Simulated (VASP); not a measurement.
CSO:

```xyz
3
Lattice="2.9810 1.7211 1.9105 -2.9810 1.7211 1.9105 0.0000 -3.4421 1.9105" Properties=species:S:1:pos:R:3 pbc="T T T"
C     0.0000    0.0000    4.5776
S     0.0000    0.0000    3.0404
O     0.0000    0.0000    0.0061
```

The cell comes from a database or a generator and needn't be the stable form of this composition.

The cell isn't the ideal one: a relaxed cell with its volume scaled by 0.96.

```yaml
Program: VASP 6.6.1
Task: relaxation of shape and atoms at fixed volume
Functional: rev-vdW-DF2
Potentials_or_basis: VASP PAW PBE potentials, release 64 (C, S, O)
Cutoff: 600 eV
k_mesh: 9 × 9 × 7
Occupations: gaussian, width 0.03 eV
Spin: no spin polarisation
```

At the start: pressure 3.6 GPa; volume 19.60 Å³/atom.

Task: Where does the relaxation end?

Result: Over 13 steps the energy falls by 8.0 meV/atom; space group R3m (No. 160, to 0.05 Å).

The path:
```csv
step,energy change (eV),largest force (eV/Å),pressure (GPa)
1,0.0000,1.6736,3.60
2,0.7947,8.2045,-14.20
3,-0.0204,0.9477,0.22
4,-0.0210,0.7858,0.62
5,-0.0210,0.7481,0.71
6,0.0402,3.1710,-1.14
7,-0.0241,0.0249,0.30
8,-0.0241,0.0276,0.31
9,-0.0241,0.0323,0.32
10,-0.0240,0.1379,0.57
11,-0.0241,0.0110,0.36
12,-0.0241,0.0363,0.34
13,-0.0241,0.0038,0.35
```

Final structure:
```yaml
crystal:
  lattice:
    - [2.97298, 1.71645, 1.92081]
    - [-2.97298, 1.71645, 1.92081]
    - [0.00000, -3.43291, 1.92081]
  atoms:
    - { symbol: C, position: [0.79881, 0.79881, 0.79881] }
    - { symbol: S, position: [0.52850, 0.52850, 0.52850] }
    - { symbol: O, position: [0.00289, 0.00289, 0.00289] }
```

Caveat: the standard files for N, O and F lose accuracy on very short bonds; the PAW data sets were made with another functional, which shifts forces and pressure a little.

Run time: the rev-vdW-DF2 relaxation behind this (3 atoms in its input) took 6.8 min (wall time) on one MPI rank of AMD EPYC 9R45 (Zen 5). The command was `mpirun -np 1 vasp_std > vasp.out`. The host was shared, so the time is rough.
